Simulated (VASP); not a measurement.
Here is a VASP 6.6.1 calculation.

POSCAR

```
ScCu
1.0
    3.2722800000      0.0000000000      0.0000000000
    0.0000000000      3.2560000000      0.0000000000
    0.0000000000      0.0000000000      3.2560000000
Sc Cu
1 1
Direct
    0.5000000000      0.5000000000      0.5000000000
    0.0000000000      0.0000000000      0.0000000000
```

INCAR.step1

```
PREC     = Accurate       # precision mode
ENCUT    = 520            # plane-wave cutoff, eV
ISMEAR   = 0              # smearing method
SIGMA    = 0.15           # smearing width, eV
LREAL    = False          # projectors in reciprocal space
LASPH    = True           # aspherical terms in the spheres
NELM     = 100            # most SCF steps
NBANDS   = 18             # bands
GGA      = PE             # functional
ALGO     = Normal         # electronic algorithm
EDIFF    = 1E-4           # SCF threshold, eV
LWAVE    = True           # write WAVECAR
LCHARG   = False          # write CHGCAR
```

INCAR.step2

```
PREC     = Accurate       # precision mode
ENCUT    = 520            # plane-wave cutoff, eV
EDIFF    = 1E-6           # SCF threshold, eV
ISMEAR   = 0              # smearing method
SIGMA    = 0.15           # smearing width, eV
LREAL    = False          # projectors in reciprocal space
LASPH    = True           # aspherical terms in the spheres
NELM     = 100            # most SCF steps
ALGO     = Normal         # electronic algorithm
ISIF     = 2              # what is computed and relaxed
LWAVE    = False          # write WAVECAR
LCHARG   = True           # write CHGCAR
METAGGA  = R2SCAN         # meta-GGA
LMIXTAU  = True         
LELF     = True           # ELF
LVHAR    = True         
NBANDS   = 18             # bands
ISTART   = 1
```

Contents of KPOINTS:

```
regular mesh
0
Gamma
  14 14 14
```

Potentials or basis: VASP PAW PBE potentials, release 64 (Sc_sv, Cu).

The run is started by

```console
$ cat potpaw_PBE.64/Sc_sv/POTCAR potpaw_PBE.64/Cu/POTCAR > POTCAR
$ cp INCAR.step1 INCAR
$ mpirun -np 1 vasp_std > vasp.out
$ cp INCAR.step2 INCAR
$ mpirun -np 1 vasp_std > vasp.out
```

Question: What does it give for the band gap on the k mesh?

Answer: Zero (bands 11 and 12 overlap by 2.19 eV).

Question: Estimate the pressure.

Answer: -1.6 GPa.

Stress tensor (GPa, compression positive):
```
-1.83  0.00  0.00
 0.00 -1.53  0.00
 0.00  0.00 -1.53
```

Caveat: the cell differs from its parent crystal (strain +0.0050 x Voigt [1, 0, 0, 0, 0, 0]); the PAW data sets were made with another functional, which shifts forces and pressure a little.

Time and hardware: the r2SCAN single point behind this (2 atoms in its input) took 3.9 min on one MPI rank of AMD EPYC 9R45 (Zen 5). The host was shared, so the time is rough.
